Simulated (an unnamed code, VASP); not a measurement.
# Ni (Nickel): VASP beside the unnamed code, part 2 of 2

One calculation is typed for both programs; each brings its own data sets. How far apart do they land? The cell is taken from a series of runs on this material, whose earlier steps may have relaxed, scaled, displaced or heated it; both programs get it as it stands.

VASP 6.6.1 and the unnamed code.

So far: Set-up; the unnamed code: relaxation of cell and atoms, PBE, pair 1.

### 3. VASP: relaxation of cell and atoms, PBE, pair 1

Level of this step: PBE, spin-polarised from an antiferromagnetic start; plane waves and PAW (Ni) (VASP).

The same cell, functional, mesh and smearing now go to VASP, with its own data sets.

Lines of VASP's logs that name or quote its potential files are left out.

The input, INCAR:

```
SYSTEM = Ni
PREC = Accurate
ENCUT = 600
EDIFF = 1E-07
NELM = 200
ISMEAR = 0
SIGMA = 0.1
LREAL = .FALSE.
ALGO = Normal
GGA = PE
NBANDS = 17
ISPIN = 2
MAGMOM = -0.29 0.29
LASPH = .TRUE.
LMAXMIX = 4
LORBIT = 11
LWAVE = .FALSE.
LCHARG = .FALSE.
ISIF = 3
IBRION = 2
NSW = 80
EDIFFG = -0.005
GGA_COMPAT = .FALSE.
NELMIN = 4
KPAR = 2
```

The input, POSCAR:

```
Ni
1.0
    1.7619350000      0.0000000000     -1.7619350000
    1.7619350000     -1.7619350000      0.0000000000
   -1.7619350000     -1.7619350000     -3.5238700000
Ni
2
Direct
    0.0000000000      0.5000000000      0.5000000000
    0.0000000000      0.0000000000      0.0000000000
```

The input, KPOINTS:

```
Automatic mesh
0
Gamma
21 21 21
0 0 0
```

Potentials, in the order of the species: Ni (PBE family, release 64).

Started as:

```bash
$ mpirun -np 2 vasp_std
```

Numbers of over 12 decimals in the logs are rounded to 6 here.

Output:

```text
[banner, memory and clock lines left out]
running    2 mpi-ranks, on    1 nodes
 distrk:  each k-point on    1 cores,    2 groups
 distr:  one band on    1 cores,    1 groups

 POSCAR found type information on POSCAR Ni
 POSCAR found :  1 types and       2 ions
 LDA part: xc-table for (Slater+PW92), standard interpolation
 POSCAR, INCAR and KPOINTS ok, starting setup
 FFT: planning ... GRIDC
 FFT: planning ... GRID_SOFT
 FFT: planning ... GRID
 WAVECAR not read
 entering main loop
       N       E                     dE             d eps       ncg     rms          rms(c)
DAV:   1     0.938990404163E+02    0.93899E+02   -0.10288E+04 64052   0.185E+03
DAV:   2    -0.944550048030E+01   -0.10334E+03   -0.97248E+02 60833   0.267E+02
DAV:   3    -0.128882475084E+02   -0.34427E+01   -0.33470E+01 68193   0.642E+01
DAV:   4    -0.129323701307E+02   -0.44123E-01   -0.44094E-01 75136   0.615E+00
DAV:   5    -0.129334260037E+02   -0.10559E-02   -0.10558E-02 69203   0.882E-01    0.137E+01
DAV:   6    -0.115686268585E+02    0.13648E+01   -0.10900E+01 63038   0.716E+01    0.848E+00
DAV:   7    -0.108818075579E+02    0.68682E+00   -0.23444E+00 63478   0.298E+01    0.240E+00
DAV:   8    -0.108512497161E+02    0.30558E-01   -0.17743E-02 91844   0.222E+00    0.845E-01
DAV:   9    -0.108483597114E+02    0.28900E-02   -0.11142E-03 87467   0.506E-01    0.353E-01
DAV:  10    -0.108474270898E+02    0.93262E-03   -0.70924E-04101599   0.550E-01    0.700E-02
DAV:  11    -0.108474677061E+02   -0.40616E-04   -0.20955E-04 96157   0.271E-01    0.196E-02
DAV:  12    -0.108474710274E+02   -0.33212E-05   -0.34743E-05 92339   0.105E-01    0.744E-03
DAV:  13    -0.108474705961E+02    0.43125E-06   -0.16833E-06 65618   0.176E-02    0.405E-03
DAV:  14    -0.108474709073E+02   -0.31116E-06   -0.52549E-07 39927   0.117E-02    0.169E-03
DAV:  15    -0.108474707692E+02    0.13805E-06   -0.43235E-08 32462   0.272E-03    0.111E-03
DAV:  16    -0.108474708006E+02   -0.31333E-07   -0.13694E-08 31580   0.158E-03
   1 F= -.10847471E+02 E0= -.10832341E+02  d E =-.108475E+02  mag=     0.0000
[...]
2 F= -.10847795E+02 E0= -.10832837E+02  d E =-.324032E-03  mag=    -0.0000
[...]
3 F= -.10848666E+02 E0= -.10833627E+02  d E =-.119533E-02  mag=     0.0000
[...]
4 F= -.10848666E+02 E0= -.10833625E+02  d E =-.119475E-02  mag=    -0.0000
 curvature:  -0.27 expect dE=-0.141E-04 dE for cont linesearch -0.304E-07
 ZBRENT: accuracy reached
 trial: gam= 0.00697 g(F)=  0.938E-60 g(S)=  0.523E-04 ort = 0.221E-04 (trialstep = 0.907E+00)
 search vector abs. value=  0.528E-04
 bond charge predicted
       N       E                     dE             d eps       ncg     rms          rms(c)
DAV:   1    -0.108488488738E+02   -0.18324E-03   -0.41749E-03 65846   0.545E-01    0.971E-02
DAV:   2    -0.108487311264E+02    0.11775E-03   -0.18519E-04 75600   0.279E-01    0.432E-02
DAV:   3    -0.108487054396E+02    0.25687E-04   -0.62225E-05 75630   0.137E-01    0.226E-02
DAV:   4    -0.108486967346E+02    0.87051E-05   -0.15372E-05 76988   0.676E-02    0.612E-03
DAV:   5    -0.108486958186E+02    0.91591E-06   -0.19525E-06 85058   0.274E-02    0.264E-03
DAV:   6    -0.108486958254E+02   -0.67394E-08   -0.17637E-07 39569   0.575E-03
   5 F= -.10848696E+02 E0= -.10833693E+02  d E =-.302777E-04  mag=     0.0000
 trial-energy change:   -0.000030  1 .order   -0.000031   -0.000048   -0.000015
 step:   1.4511(harm=  1.3126)  dis= 0.00000  next Energy=   -10.848700 (dE=-0.345E-04)
 reached required accuracy - stopping structural energy minimisation
```

OUTCAR, selected parts (step 3):

```text
ion  position               nearest neighbor table
   1  0.000  0.500  0.500-   2 2.49   2 2.49   2 2.49   2 2.49   2 2.49   2 2.49
   2  0.000  0.000  0.000-   1 2.49   1 2.49   1 2.49   1 2.49   1 2.49   1 2.49

  LATTYP: Found a trigonal (rhomboedric) cell.
 ALAT       =     4.3158417100
 COS(alpha) =     0.8333333333

 Subroutine GETGRP returns: Found 12 space group operations
 (whereof 12 operations were pure point group operations)

The static configuration has the point symmetry D_3d.

 Found    891 irreducible k-points:

   k-points           NKPTS =    891   k-points in BZ     NKDIM =    891   number of bands    NBANDS=     17

   dimension x,y,z NGX =    20 NGY =   20 NGZ =   36
   dimension x,y,z NGXF=    40 NGYF=   40 NGZF=   72

   ENCUT  =  600.0 eV  44.10 Ry    6.64 a.u.   4.98  4.98  8.62*2*pi/ulx,y,z

   NELECT =      20.0000    total number of electrons

 k-points in reciprocal lattice and weights: Automatic mesh
   0.00000000  0.00000000  0.00000000       0.000
   0.04761905  0.00000000  0.00000000       0.001
   0.09523810  0.00000000  0.00000000       0.001
   0.14285714  0.00000000  0.00000000       0.001
   0.19047619  0.00000000  0.00000000       0.001
   0.23809524  0.00000000  0.00000000       0.001
   0.28571429  0.00000000  0.00000000       0.001
   0.33333333  0.00000000  0.00000000       0.001
   0.38095238  0.00000000  0.00000000       0.001
[...]
0.00000000  0.00000000  0.47619048       0.000
  -0.04761905  0.00000000  0.47619048       0.001

 average (electrostatic) potential at core
       1 -81.9370       2 -81.9370

 E-fermi :   9.2574

 spin component 1
 k-point     1 :       0.0000    0.0000    0.0000
  band No.  band energies     occupation
    ...
      8       8.4930      1.00000
      9       8.4930      1.00000
     10       9.0735      0.99533
     11       9.2325      0.63744
     12       9.2325      0.63744
     13      15.3004      0.00000
     14      31.6313      0.00000
     15      33.0995      0.00000
     16      34.2691      0.00000
     17      34.2691      0.00000

 k-point     2 :       0.0476    0.0000    0.0000
  band No.  band energies     occupation
    ...
      7       7.4920      1.00000
      8       8.4744      1.00000
      9       8.4849      1.00000
     10       8.5262      1.00000
     11       9.2346      0.62641
     12       9.8188      0.00000
     13      15.3784      0.00000
     14      31.2209      0.00000
     15      32.8616      0.00000
     16      33.4820      0.00000
    ...

 k-point     3 :       0.0952    0.0000    0.0000
  band No.  band energies     occupation
    ...
      7       7.5622      1.00000
      8       7.9642      1.00000
      9       8.4630      1.00000
     10       8.4665      1.00000
     11       9.2407      0.59317
     12      10.4603      0.00000
     13      15.6262      0.00000
     14      29.9471      0.00000
     15      31.6478      0.00000
     16      32.0915      0.00000
    ...

 k-point     4 :       0.1429    0.0000    0.0000
  band No.  band energies     occupation
    ...
      7       7.5958      1.00000
      8       7.6756      1.00000
      9       8.4465      1.00000
     10       8.4584      1.00000
     11       9.2505      0.53845
     12      11.0321      0.00000
     13      16.0785      0.00000
     14      28.1848      0.00000
     15      29.4337      0.00000
     16      30.6567      0.00000
    ...

 k-point     5 :       0.1905    0.0000    0.0000
  band No.  band energies     occupation
    ...
      6       7.5748      1.00000
      7       7.5948      1.00000
      8       7.8469      1.00000
      9       8.4689      1.00000
     10       8.4946      1.00000
     11       9.2636      0.46477
     12      11.4853      0.00000
     13      16.7695      0.00000
     14      26.3295      0.00000
     15      26.9931      0.00000
    ...

 k-point     6 :       0.2381    0.0000    0.0000
  band No.  band energies     occupation
    ...
      6       7.5956      1.00000
      7       7.5981      1.00000
      8       8.0786      1.00000
      9       8.5573      1.00000
     10       8.6028      1.00000
     11       9.2793      0.37806
     12      11.7995      0.00000
     13      17.7059      0.00000
     14      24.5267      0.00000
     15      24.5902      0.00000
    ...

  Total       -0.0005027     -0.0005027     -0.0005027      0.0059336      0.0059336      0.0059336
  in kB       -0.0371476     -0.0371476     -0.0371476      0.4384689      0.4384689      0.4384689
  external PRESSURE =      -0.0371476 kB  Pullay stress =       0.0000000 kB

  energy-cutoff  :      600.00
  volume of cell :       21.68
      direct lattice vectors                 reciprocal lattice vectors
     1.755070329  0.000000000 -1.755070329     0.284639207  0.284639207 -0.285138530
     1.755070329 -1.755070329  0.000000000     0.142569265 -0.427208472  0.142569265
    -1.761238742 -1.761238742 -3.516309070    -0.142069942 -0.142069942 -0.142069942

 POSITION                                       TOTAL-FORCE (eV/Angst)
 -----------------------------------------------------------------------------------
     -0.00308     -1.75815     -1.75815        -0.000000      0.000000     -0.000000
      0.00000     -0.00000     -0.00000         0.000000     -0.000000      0.000000
 -----------------------------------------------------------------------------------
    total drift:                               -0.000000     -0.000000     -0.000000

  FREE ENERGIE OF THE ION-ELECTRON SYSTEM (eV)
  ---------------------------------------------------
  free  energy   TOTEN  =       -10.8486958254 eV

  energy  without entropy=      -10.8186896618  energy(sigma->0) =      -10.83369274

 reached required accuracy - stopping structural energy minimisation

 total charge
# of ion       s       p       d       tot
------------------------------------------
    1        0.496   0.496   8.326   9.318
    2        0.496   0.496   8.326   9.318
--------------------------------------------------
tot          0.992   0.993  16.652  18.637

 magnetization (x)
# of ion       s       p       d       tot
------------------------------------------
    1        0.001  -0.000  -0.269  -0.268
    2       -0.001   0.000   0.269   0.268
--------------------------------------------------
tot          0.000   0.000   0.000   0.000

[... 1 further part left out ...]
```

CONTCAR:

```
Ni
   1.00000000000000
     1.7550703285292590    0.0000000000000000   -1.7550703285292590
     1.7550703285292590   -1.7550703285292590    0.0000000000000000
    -1.7612387416899369   -1.7612387416899369   -3.5163090702191964
  Ni
     2
Direct
     0.0000000000000000    0.5000000000000000    0.5000000000000000
     0.0000000000000000    0.0000000000000000    0.0000000000000000
```

The magnetic state follows from one typed start and may not be the lowest. The run keeps the 12 symmetry operations of its start, so it cannot find a distortion of lower symmetry.

### 4. Differences

Known differences besides the potentials themselves: VASP starts from the moments at which the unnamed code ended; the data sets hold 36 valence electrons in the unnamed code (on its default PAW (the set named soft_2) files) and 20 in VASP; the cutoff is 420 eV in the unnamed code and 600 eV in VASP; the unnamed code adds a Pulay correction to the stress that steers its cell, VASP none; site moments are counted in spheres of each program's own size. Total energies have different zeros and are not compared.

Compared:

| quantity | unnamed code | VASP | difference |
| --- | --- | --- | --- |
| volume (Å³) | 21.70 | 21.68 | +0.06 % |
| edge a after relaxation, in the typed setting (Å) | 2.482 | 2.482 | +0.00 % |
| edge c after relaxation, in the typed setting (Å) | 4.311 | 4.309 | +0.05 % |
| moment on Ni1 (μB) | -0.29 | -0.27 | -0.02 |
| moment on Ni2 (μB) | 0.29 | 0.27 | +0.02 |

### 5. The unnamed code: relaxation of cell and atoms, PBE, pair 2

The relaxed volume is the usual yardstick between codes: in a stiff, nearly cubic crystal its relative difference is about their pressure difference at one cell divided by the bulk modulus.

The cell is taken from a series of runs on this material, whose earlier steps may have relaxed, scaled, displaced or heated it; both programs get it as it stands.

The input, input.yaml:

```yaml
crystal:
  lattice:
    - [1.7551110183, 0.0, -1.7551110183]
    - [1.7551110183, -1.7551110183, 0.0]
    - [-1.7626207992, -1.7626207992, -3.5177318174]
  atoms:
    - { symbol: Ni, position: [0.0, 0.5, 0.5], spin: -0.32 }
    - { symbol: Ni, position: [0.0, 0.0, 0.0], spin: 0.32 }
kpoints:
  mp_grid: { grid: [24, 24, 24] }
hamiltonian:
  xc: pbe
scf:
  occupations: { method: gaussian, width: 0.15 }
output:
  forces: true
  stress: true
  eigenvalues: true
  populations: true
magnetization:
  spin_polarized: true
relax:
  adjacent_minimum: "off"
  f_tol: 0.001
  max_steps: 60
  cell: { stress_tol: 0.01 }
```

Started as:

```bash
$ dft run input.yaml --threads 4 --pin off --max-ram 7168MiB --backend cpu --events-out ev --progress --plain --runs-dir out
```

Output:

```text
[...]
Crystal: 2 atoms, lattice volume = 21.695 Å³
Basis set: ecut = 420 eV, 391 PW (Γ), exchange–correlation on 36×36×60 points (8 copies of the dense FFT grid, shifted against one another)
Bands: 23, of which v1, the nominal top of the filled ones, is band 18 counted from 1 (17 counted from 0)
Symmetry: 12 space group operations
[...]
- [1.756196, -1.756196, -2.1684043772824983e-19]
    - [-1.759301, -1.759301, -3.515497]
  atoms:
    - { symbol: Ni, position: [1.1102230246251565e-16, 0.500000, 0.500000] }
    - { symbol: Ni, position: [1.1102230246251565e-16, 0.0, 0.0] }
--- Löwdin populations: 2 sites ---
  site symbol       q [e]    m [muB]
     0     Ni     17.7808    -0.2121
     1     Ni     17.7808     0.2121
  spilling = 0.012176 (of n_electrons = 36.000000)
[key lines of the parts left out:]
SCF converged after 8 iterations
Magnetization: 0.0000 μB (18.0000 up, 18.0000 down)
Free energy (F): -11679.364115 eV
Fermi energy:    18.075854 eV
P = ⅓ Tr σ = 0.0047 GPa (0.047 kbar)
```

Elapsed: 50 s, on 4 threads of Arm Neoverse V2, shared host; peak memory 1.1 GiB.

### 6. VASP: relaxation of cell and atoms, PBE, pair 2

The same cell, functional, mesh and smearing now go to VASP, with its own data sets.

INCAR: that of step 3 with these lines changed.

```diff
@@ -6,3 +6,3 @@
 ISMEAR = 0
-SIGMA = 0.1
+SIGMA = 0.15
 LREAL = .FALSE.
@@ -12,3 +12,3 @@
 ISPIN = 2
-MAGMOM = -0.29 0.29
+MAGMOM = -0.22 0.22
 LASPH = .TRUE.
```

The input, POSCAR:

```
Ni
1.0
    1.7551110000      0.0000000000     -1.7551110000
    1.7551110000     -1.7551110000      0.0000000000
   -1.7626210000     -1.7626210000     -3.5177320000
Ni
2
Direct
    0.0000000000      0.5000000000      0.5000000000
    0.0000000000      0.0000000000      0.0000000000
```

The input, KPOINTS:

```
Automatic mesh
0
Gamma
24 24 24
0 0 0
```

Started as:

```bash
$ mpirun -np 2 vasp_std
```

Output:

```text
[... set-up lines as in an earlier step ...]
 entering main loop
       N       E                     dE             d eps       ncg     rms          rms(c)
DAV:   1     0.943400580712E+02    0.94340E+02   -0.10297E+04 94236   0.186E+03
DAV:   2    -0.942856008081E+01   -0.10377E+03   -0.97617E+02 89708   0.268E+02
DAV:   3    -0.129116522935E+02   -0.34831E+01   -0.33908E+01 99821   0.646E+01
DAV:   4    -0.129562697965E+02   -0.44618E-01   -0.44590E-01111122   0.619E+00
[...]
DAV:  16    -0.108677268427E+02   -0.53355E-06   -0.15384E-06129636   0.212E-02    0.157E-03
DAV:  17    -0.108677270128E+02   -0.17013E-06   -0.19622E-06 60370   0.258E-02    0.369E-04
DAV:  18    -0.108677269726E+02    0.40204E-07   -0.14047E-07 49775   0.387E-03
   1 F= -.10867727E+02 E0= -.10832369E+02  d E =-.108677E+02  mag=     0.0000
[...]
2 F= -.10867774E+02 E0= -.10832340E+02  d E =-.466722E-04  mag=     0.0000
[...]
3 F= -.10867774E+02 E0= -.10832321E+02  d E =-.467211E-04  mag=     0.0000
[...]
4 F= -.10867778E+02 E0= -.10832291E+02  d E =-.387608E-05  mag=    -0.0000
 trial-energy change:   -0.000004  1 .order   -0.000007   -0.000017    0.000004
 step:   0.6250(harm=  0.8126)  dis= 0.00000  next Energy=   -10.867778 (dE=-0.472E-05)
 reached required accuracy - stopping structural energy minimisation
```

Parts of OUTCAR (step 6):

```text
  Total       -0.0042505     -0.0042505     -0.0042505      0.0004685      0.0004685      0.0004685
  in kB       -0.3140451     -0.3140451     -0.3140451      0.0346130      0.0346130      0.0346130
  external PRESSURE =      -0.3140451 kB  Pullay stress =       0.0000000 kB

 POSITION                                       TOTAL-FORCE (eV/Angst)
 -----------------------------------------------------------------------------------
      1.75498     -1.75729     -3.51343        -0.000000      0.000000      0.000000
      0.00000     -0.00000     -0.00000         0.000000      0.000000     -0.000000
 -----------------------------------------------------------------------------------
    total drift:                                0.000000     -0.000000      0.000000

  FREE ENERGIE OF THE ION-ELECTRON SYSTEM (eV)
  ---------------------------------------------------
  free  energy   TOTEN  =       -10.8677775698 eV

  energy  without entropy=      -10.7968039906  energy(sigma->0) =      -10.83229078

 magnetization (x)
# of ion       s       p       d       tot
------------------------------------------
    1        0.001   0.000  -0.197  -0.197
    2       -0.001  -0.000   0.197   0.197
--------------------------------------------------
tot          0.000   0.000   0.000   0.000

[... 1 part as in an earlier step ...]

[... 3 further parts left out ...]
[key lines of the parts left out:]
E-fermi :   9.2493
```

### 7. Differences

What differs besides the data sets and the points named for the pairs above, as far as they apply: the data sets hold 36 valence electrons in the unnamed code (on its default PAW (the set named soft_2) files) and 20 in VASP. Total energies have different zeros and are not compared.

The two programs side by side:

| quantity | unnamed code | VASP | difference |
| --- | --- | --- | --- |
| volume (Å³) | 21.69 | 21.69 | +0.04 % |
| edge a after relaxation, in the typed setting (Å) | 2.484 | 2.484 | +0.00 % |
| edge c after relaxation, in the typed setting (Å) | 4.307 | 4.305 | +0.03 % |
| moment on Ni1 (μB) | -0.22 | -0.20 | -0.02 |
| moment on Ni2 (μB) | 0.22 | 0.20 | +0.02 |

### 8. Outcome

```
difference in volume (relaxation of cell and atoms, PBE, pair 1) : 0.064 %
difference in volume (relaxation of cell and atoms, PBE, pair 2) : 0.044 %
```

What this shows: The difference in volume is 0.064 % (relaxation of cell and atoms, PBE, pair 1), within the 1.2 % picked in this series as the mark of a large difference, as far as the stopping tolerances let one tell. The data sets hold unlike numbers of valence electrons (36 in the unnamed code and 20 in VASP), so part of the differences may come from the potentials. Such differences can come from data sets, numerical settings and the points named under the comparisons, not from the functional's error against experiment.

[Lines on the potential files, build, host, timing and source positions are cut from VASP's logs without a mark.]

[Logs are printed without paths, hosts, clocks, repeated set-up lines and the standing remarks that a program may print on its own settings, such as how far it seeks lower states.]

[Hosts, paths, dates, database ids (printed as entryN), source tags and the programs' standing remarks are cut or masked in the printed files.]

[VASP runs that did not converge can be left out without a line of their own.]
